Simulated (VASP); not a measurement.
The cell holds one Ta (bcc) (100) slab, with vacuum along c, ions free to move until forces fall under 0.03 eV/Å, no reconstruction beyond this cell, dipole correction on.

Given:

```yaml
crystal:
  lattice:
    - [3.31963, 0.00000, 0.00000]
    - [0.00000, 3.31963, 0.00000]
    - [0.00000, 0.00000, 25.04811]
  atoms:
    - { symbol: Ta, position: [0.50000, 0.00000, 0.34112] }
    - { symbol: Ta, position: [0.00000, 0.50000, 0.39915] }
    - { symbol: Ta, position: [0.50000, 0.00000, 0.46490] }
    - { symbol: Ta, position: [0.00000, 0.50000, 0.53510] }
    - { symbol: Ta, position: [0.50000, 0.00000, 0.60085] }
    - { symbol: Ta, position: [0.00000, 0.50000, 0.65888] }
```

Computed with PBE GGA, VASP's PBE PAW potentials (set 64) (plane waves; VASP 6.6.1). Numerical set-up: 400 eV cut-off, 8×8×1 Γ-centred mesh, first-order Methfessel-Paxton smearing of 0.10 eV, potentials Ta_pv.

Slab and bulk use different k-meshes, so the surface energy is good to a few per cent at best. Unless said otherwise, spin-orbit coupling is left out, though it shifts the bands of the heavy elements here.

### Question
Predict its surface energy, work function, band gap (on the k-mesh).

### Answer

```yaml
surface_energy: 2.49 J/m²
work_function: 3.82 eV
band gap (on the k-mesh): none (metal, semimetal or under 0.01 eV)
```

Measured: work function 4.10 eV (computed value off by -0.28 eV), as given by Richard Tran et al., Surface Science (2019), arXiv:1902.07811.

The cell is a thin slab with vacuum, built from Ta (bcc): (100) face.
